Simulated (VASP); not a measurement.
# YSe (Fm-3m) in VASP: a series of runs

One crystal, YSe, is run at these levels: PBE; tasks: single point.

Everything below comes from runs of VASP 6.6.1. Logs are shortened: lines on timing, memory, paths and dates and some standing lists are left out, and cuts for length are marked.

### Step 1. Starting point

Symmetry: Fm-3m, No. 225, cubic system. The conventional cell has a = 5.750 Å, b = 5.750 Å, c = 5.750 Å, α = 90.00°, β = 90.00°, γ = 90.00°. Y (site symmetry m-3m) has 6 Se at 2.88 Å as nearest neighbours. Se (site symmetry m-3m) has 6 Y at 2.88 Å as nearest neighbours.

### Step 2. Single point, PBE

INCAR

```
SYSTEM = YSe
PREC = Accurate
ENCUT = 520
EDIFF = 1E-6
ISMEAR = 0
SIGMA = 0.15
LREAL = .False.
LASPH = .True.
NELM = 100
ALGO = Fast
ISIF = 2
LWAVE = .False.
LCHARG = .True.
GGA = PE
LELF = .True.
LVHAR = .True.
NBANDS = 16
```

KPOINTS

```
Automatic mesh
0
Gamma
  16 16 16
  0 0 0
```

POSCAR

```
YSe
1.0
    0.0000000000      2.8750000000      2.8750000000
    2.8750000000      0.0000000000      2.8750000000
    2.8750000000      2.8750000000      0.0000000000
Y Se
1 1
Direct
    0.0000000000      0.0000000000      0.0000000000
    0.5000000000      0.5000000000      0.5000000000
```

Potentials or basis: VASP PAW PBE potentials, release 64 (Y_sv, Se).

The run is started by

```sh
$ cat potpaw_PBE.64/Y_sv/POTCAR potpaw_PBE.64/Se/POTCAR > POTCAR
$ mpirun -np 1 vasp_std > vasp.out
```

OUTCAR:

```text
SYSTEM = YSe
   PREC = Accurate
   ENCUT = 520
   EDIFF = 1E-6
   ISMEAR = 0
   LREAL = .False.
   LASPH = .True.
   NELM = 100
   ISIF = 2
   GGA = PE

 ion  position               nearest neighbor table
   1  0.000  0.000  0.000-   2 2.88   2 2.88   2 2.88   2 2.88   2 2.88   2 2.88
   2  0.500  0.500  0.500-   1 2.88   1 2.88   1 2.88   1 2.88   1 2.88   1 2.88

  LATTYP: Found a face centered cubic cell.
 ALAT       =     5.7500000000

  Lattice vectors:

 A1 = (   0.0000000000,   2.8750000000,   2.8750000000)
 A2 = (   2.8750000000,   0.0000000000,   2.8750000000)
 A3 = (   2.8750000000,   2.8750000000,   0.0000000000)

Analysis of symmetry for initial positions (statically):
=====================================================================
 Subroutine PRICEL returns:
 Original cell was already a primitive cell.

 Routine SETGRP: Setting up the symmetry group for a
 face centered cubic supercell.

 Subroutine GETGRP returns: Found 48 space group operations
 (whereof 48 operations were pure point group operations)
 out of a pool of 48 trial point group operations.

The static configuration has the point symmetry O_h .

Analysis of symmetry for dynamics (positions and initial velocities):
=====================================================================
 Subroutine PRICEL returns:
 Original cell was already a primitive cell.

 Routine SETGRP: Setting up the symmetry group for a
 face centered cubic supercell.

 Subroutine GETGRP returns: Found 48 space group operations
 (whereof 48 operations were pure point group operations)
 out of a pool of 48 trial point group operations.

The dynamic configuration has the point symmetry O_h .

 Subroutine INISYM returns: Found 48 space group operations
 (whereof 48 operations are pure point group operations),
 and found     1 'primitive' translations

----------------------------------------------------------------------------------------

                                     Primitive cell

  volume of cell :      47.5273

  direct lattice vectors                    reciprocal lattice vectors
     0.000000000  2.875000000  2.875000000    -0.173913043  0.173913043  0.173913043
     2.875000000  0.000000000  2.875000000     0.173913043 -0.173913043  0.173913043
     2.875000000  2.875000000  0.000000000     0.173913043  0.173913043 -0.173913043

  length of vectors
     4.065863992  4.065863992  4.065863992     0.301226227  0.301226227  0.301226227

  position of ions in fractional coordinates (direct lattice)
     0.000000000  0.000000000  0.000000000
     0.500000000  0.500000000  0.500000000

  ion indices of the primitive-cell ions
   primitive index   ion index
                 1           1
                 2           2

----------------------------------------------------------------------------------------

 KPOINTS: Automatic mesh

Automatic generation of k-mesh.
 Grid dimensions read from file:
 generate k-points for:   16   16   16

 Generating k-lattice:

  Cartesian coordinates                     Fractional coordinates (reciprocal lattice)
    -0.010869565  0.010869565  0.010869565     0.062500000  0.000000000  0.000000000
     0.010869565 -0.010869565  0.010869565     0.000000000  0.062500000  0.000000000
     0.010869565  0.010869565 -0.010869565     0.000000000  0.000000000  0.062500000

  Length of vectors
     0.018826639  0.018826639  0.018826639

  Shift w.r.t. Gamma in fractional coordinates (k-lattice)
     0.000000000  0.000000000  0.000000000

 Subroutine IBZKPT returns following result:
 ===========================================

 Found    145 irreducible k-points:

 Following reciprocal coordinates:
            Coordinates               Weight
  0.000000  0.000000  0.000000      1.000000
  0.062500  0.000000  0.000000      8.000000
  0.125000  0.000000  0.000000      8.000000
  0.187500  0.000000  0.000000      8.000000
  0.250000  0.000000  0.000000      8.000000
  0.312500  0.000000  0.000000      8.000000
[... 16 lines left out ...]
 -0.125000  0.062500  0.000000     24.000000
 -0.062500  0.062500  0.000000     12.000000
 [... further k-points ...]
   k-points           NKPTS =    145   k-points in BZ     NKDIM =    145   number of bands    NBANDS=     16
   number of dos      NEDOS =    301   number of ions     NIONS =      2
   total plane-waves  NPLWV =  27000
   dimension x,y,z NGX =    30 NGY =   30 NGZ =   30
   dimension x,y,z NGXF=    60 NGYF=   60 NGZF=   60
   ions per type =               1   1
   NGX,Y,Z   is equivalent  to a cutoff of  12.27, 12.27, 12.27 a.u.
   NGXF,Y,Z  is equivalent  to a cutoff of  24.53, 24.53, 24.53 a.u.
 SYSTEM =  YSe
   PREC   = accura    normal or accurate (medium, high low for compatibility)
   ISTART =      0    job   : 0-new  1-cont  2-samecut
   ICHARG =      2    charge: 1-file 2-atom 10-const
   ISPIN  =      1    spin polarized calculation?
   LNONCOLLINEAR =      F non collinear calculations
   LSORBIT =      F    spin-orbit coupling
   LASPH  =      T    aspherical Exc in radial PAW
   ENCUT  =  520.0 eV  38.22 Ry    6.18 a.u.   7.56  7.56  7.56*2*pi/ulx,y,z
   NELM   =    100;   NELMIN=  2; NELMDL= -5     # of ELM steps
   EDIFF  = 0.1E-05   stopping-criterion for ELM
   LREAL  =      F    real-space projection
   EDIFFG = 0.1E-04   stopping-criterion for IOM
   NSW    =      0    number of steps for IOM
   IBRION =     -1    ionic relax: 0-MD 1-quasi-New 2-CG
   NFREE  =      0    steps in history (QN), initial steepest desc. (CG)
   ISIF   =      2    stress and relaxation
   ISYM   =      2    0-nonsym 1-usesym 2-fastsym
   POTIM  = 0.5000    time-step for ionic-motion
   TEBEG  =    0.0;   TEEND  =   0.0 temperature during run
   PSTRESS=    0.0 pullay stress
   NELECT =      17.0000    total number of electrons
   NUPDOWN=      -1.0000    fix difference up-down
   EMIN   =  10.00;   EMAX   =-10.00  energy-range for DOS
   EFERMI =   0.00;   METHOD = LEGACY
   ISMEAR =     0;   SIGMA  =   0.15  broadening in eV -4-tet -1-fermi 0-gaus
   EFERMI_NEDOS =   21; number of points for ismear=-14 and -15
   IALGO  =     68    algorithm
   IMIX   =      4    mixing-type and parameters
     AMIX     =   0.40;   BMIX     =  1.00
     AMIX_MAG =   1.60;   BMIX_MAG =  1.00
  volume/ion in A,a.u.               =      23.76       160.37
  Fermi-wavevector in a.u.,A,eV,Ry     =   1.162099  2.196050 18.374329  1.350475
  Thomas-Fermi vector in A             =   2.298664
   LORBIT       =      0    0 simple, 1 ext, 2 COOP (PROOUT), +10 PAW based schemes
   GGA     = PE    functional components
   LHFCALC =     F    Hartree Fock is set to
   AEXX    =    0.0000 exact exchange contribution
   IVDW    =     0    specifies the selected vdW correction
   LEPSILON=     F    determine dielectric tensor
   LRPA    =     F    only Hartree local field effects (RPA)
 non-spin polarized calculation
 RMM-DIIS sequential band-by-band and
 Gauss-broadening in eV      SIGMA  =   0.15
  energy-cutoff  :      520.00
  volume of cell :       47.53
 maximum number of plane-waves:      1303
   NGX = 15   NGY = 15   NGZ = 15

 number of electron      17.0000001 magnetization

 Free energy of the ion-electron system (eV)
  ---------------------------------------------------
  ext. energy  EPLUGINS =         0.00000000
  ---------------------------------------------------
  free energy    TOTEN  =       -13.49352650 eV

  energy without entropy =      -13.48227876  energy(sigma->0) =      -13.48790263

 E-fermi :   5.9987     XC(G=0): -10.1770

 val. band max:        5.9921268054   @ k =   0.0625   0.0625   0.0000
 cond. band min:       6.0134280914   @ k =  -0.4375   0.3125   0.1250
 fundamental gap:      0.0213012861
 Fermi energy:         5.9987269617

 k-point     1 :       0.0000    0.0000    0.0000
  band No.  band energies     occupation
      1     -37.7212      2.00000
      2     -17.6832      2.00000
      3     -17.6832      2.00000
      4     -17.6832      2.00000
      5      -9.1656      2.00000
      6       2.9497      2.00000
[... 8 lines left out ...]
     15      12.1512      0.00000
     16      17.8512      0.00000

 k-point     2 :       0.0625    0.0000    0.0000
  band No.  band energies     occupation
      1     -37.7206      2.00000
      2     -17.6941      2.00000
      3     -17.6838      2.00000
      4     -17.6838      2.00000
      5      -9.1301      2.00000
      6       2.6718      2.00000
[... 8 lines left out ...]
     15      12.3115      0.00000
     16      17.2598      0.00000

 k-point     3 :       0.1250    0.0000    0.0000
  band No.  band energies     occupation
      1     -37.7190      2.00000
      2     -17.7250      2.00000
      3     -17.6857      2.00000
      4     -17.6857      2.00000
      5      -9.0276      2.00000
      6       2.0430      2.00000
[... 8 lines left out ...]
     15      12.7419      0.00000
     16      16.2539      0.00000

 k-point     4 :       0.1875    0.0000    0.0000
  band No.  band energies     occupation
      1     -37.7165      2.00000
      2     -17.7705      2.00000
      3     -17.6885      2.00000
      4     -17.6885      2.00000
      5      -8.8705      2.00000
      6       1.3193      2.00000
[... 8 lines left out ...]
     15      13.2121      0.00000
     16      15.5303      0.00000
[... 324 lines left out ...]
 k-point    22 :      -0.1875    0.0625    0.0000
  band No.  band energies     occupation
      1     -37.7151      2.00000
      2     -17.7893      2.00000
      3     -17.6993      2.00000
      4     -17.6860      2.00000
      5      -8.7898      2.00000
      6       0.9945      2.00000
[... 8 lines left out ...]
     15      13.3610      0.00000
     16      14.6873      0.00000

 k-point    23 :      -0.1250    0.0625    0.0000
  band No.  band energies     occupation
      1     -37.7178      2.00000
      2     -17.7430      2.00000
      3     -17.6945      2.00000
      4     -17.6838      2.00000
      5      -8.9548      2.00000
      6       1.6491      2.00000
[... 8 lines left out ...]
     15      13.0288      0.00000
     16      15.5003      0.00000

 k-point    24 :      -0.0625    0.0625    0.0000
  band No.  band energies     occupation
      1     -37.7197      2.00000
      2     -17.7093      2.00000
      3     -17.6891      2.00000
      4     -17.6830      2.00000
      5      -9.0731      2.00000
      6       2.2608      2.00000
[... 8 lines left out ...]
     15      12.5631      0.00000
     16      16.5450      0.00000

 [... further k-points ...]

------------------------ aborting loop because EDIFF is reached ----------------------------------------

  FORCE on cell =-STRESS in cart. coord.  units (eV):
  Direction    XX          YY          ZZ          XY          YZ          ZX
  --------------------------------------------------------------------------------------
  -------------------------------------------------------------------------------------
  Total        0.2635382      0.2635382      0.2635382     -0.0000000      0.0000000     -0.0000000
  in kB        8.8840417      8.8840417      8.8840417     -0.0000000      0.0000000     -0.0000000
  external PRESSURE =       8.8840417 kB  Pullay stress =       0.0000000 kB

 VOLUME and BASIS-vectors are now :
 -----------------------------------------------------------------------------
  energy-cutoff  :      520.00
  volume of cell :       47.53
      direct lattice vectors                 reciprocal lattice vectors
     0.000000000  2.875000000  2.875000000    -0.173913043  0.173913043  0.173913043
     2.875000000  0.000000000  2.875000000     0.173913043 -0.173913043  0.173913043
     2.875000000  2.875000000  0.000000000     0.173913043  0.173913043 -0.173913043

 POSITION                                       TOTAL-FORCE (eV/Angst)
 -----------------------------------------------------------------------------------
      0.00000      0.00000      0.00000         0.000000     -0.000000     -0.000000
      2.87500      2.87500      2.87500        -0.000000      0.000000      0.000000
 -----------------------------------------------------------------------------------
    total drift:                               -0.000000      0.000000      0.000000

  FREE ENERGIE OF THE ION-ELECTRON SYSTEM (eV)
  ---------------------------------------------------
  free  energy   TOTEN  =       -13.4935264987 eV

  energy  without entropy=      -13.4822787605  energy(sigma->0) =      -13.48790263
```

It took 90 s on 1 thread of Intel Xeon 6975P-C (Granite Rapids), shared host; peak memory 0.28 GiB.

What came out:

- Free energy: -13.4935 eV
- Pressure: 0.9 GPa
- Band gap on the k mesh: none (metal or under the smearing width)

Levels at points of the mesh, in eV from the Fermi level:
```
           k point  band 5  band 6  band 7  band 8  band 9  band 10  band 11  band 12  band 13  band 14
(0.00, 0.00, 0.00)  -15.16   -3.05   -3.05   -3.05   -0.22    -0.22    -0.22     0.55     0.55     0.67
(0.50, 0.00, 0.00)  -14.13   -6.85   -4.87   -4.87    1.69     2.24     2.24     2.32     5.55     5.55
(0.50, 0.50, 0.00)  -14.57   -5.48   -3.91   -3.91   -2.13     1.63     2.42     3.11     3.11     3.34
```

### Step 3. Single point, PBE

Edit INCAR of step 2 so:

```diff
@@ -9,3 +9,3 @@
 NELM = 100
-ALGO = Fast
+ALGO = Normal
 ISIF = 2
```

KPOINTS

```
regular mesh
0
Gamma
  14 14 14
  0 0 0
```

POSCAR is that of step 2.

Potentials or basis: VASP PAW PBE potentials, release 64 (Y_sv, Se).

The run is started by

```sh
$ cat potpaw_PBE.64/Y_sv/POTCAR potpaw_PBE.64/Se/POTCAR > POTCAR
$ mpirun -np 1 vasp_std > vasp.out
```

Wall time 41 s (1 thread of Intel Xeon 6975P-C (Granite Rapids), shared host); peak memory 0.24 GiB.

Results (log left out):

```yaml
Free_energy: -13.4923 eV
Pressure: 0.9 GPa
Band_gap_on_the_k_mesh: none (metal or under the smearing width)
```

Levels at points of the mesh, in eV from the Fermi level:
| k point | band 5 | band 6 | band 7 | band 8 | band 9 | band 10 | band 11 | band 12 | band 13 | band 14 |
| --- | --- | --- | --- | --- | --- | --- | --- | --- | --- | --- |
| (0.00, 0.00, 0.00) | -15.16 | -3.04 | -3.04 | -3.04 | -0.21 | -0.21 | -0.21 | 0.55 | 0.55 | 0.67 |
| (0.50, 0.00, 0.00) | -14.12 | -6.84 | -4.87 | -4.87 | 1.69 | 2.25 | 2.25 | 2.32 | 5.55 | 5.55 |
| (0.50, 0.50, 0.00) | -14.56 | -5.47 | -3.90 | -3.90 | -2.12 | 1.63 | 2.42 | 3.12 | 3.12 | 3.35 |
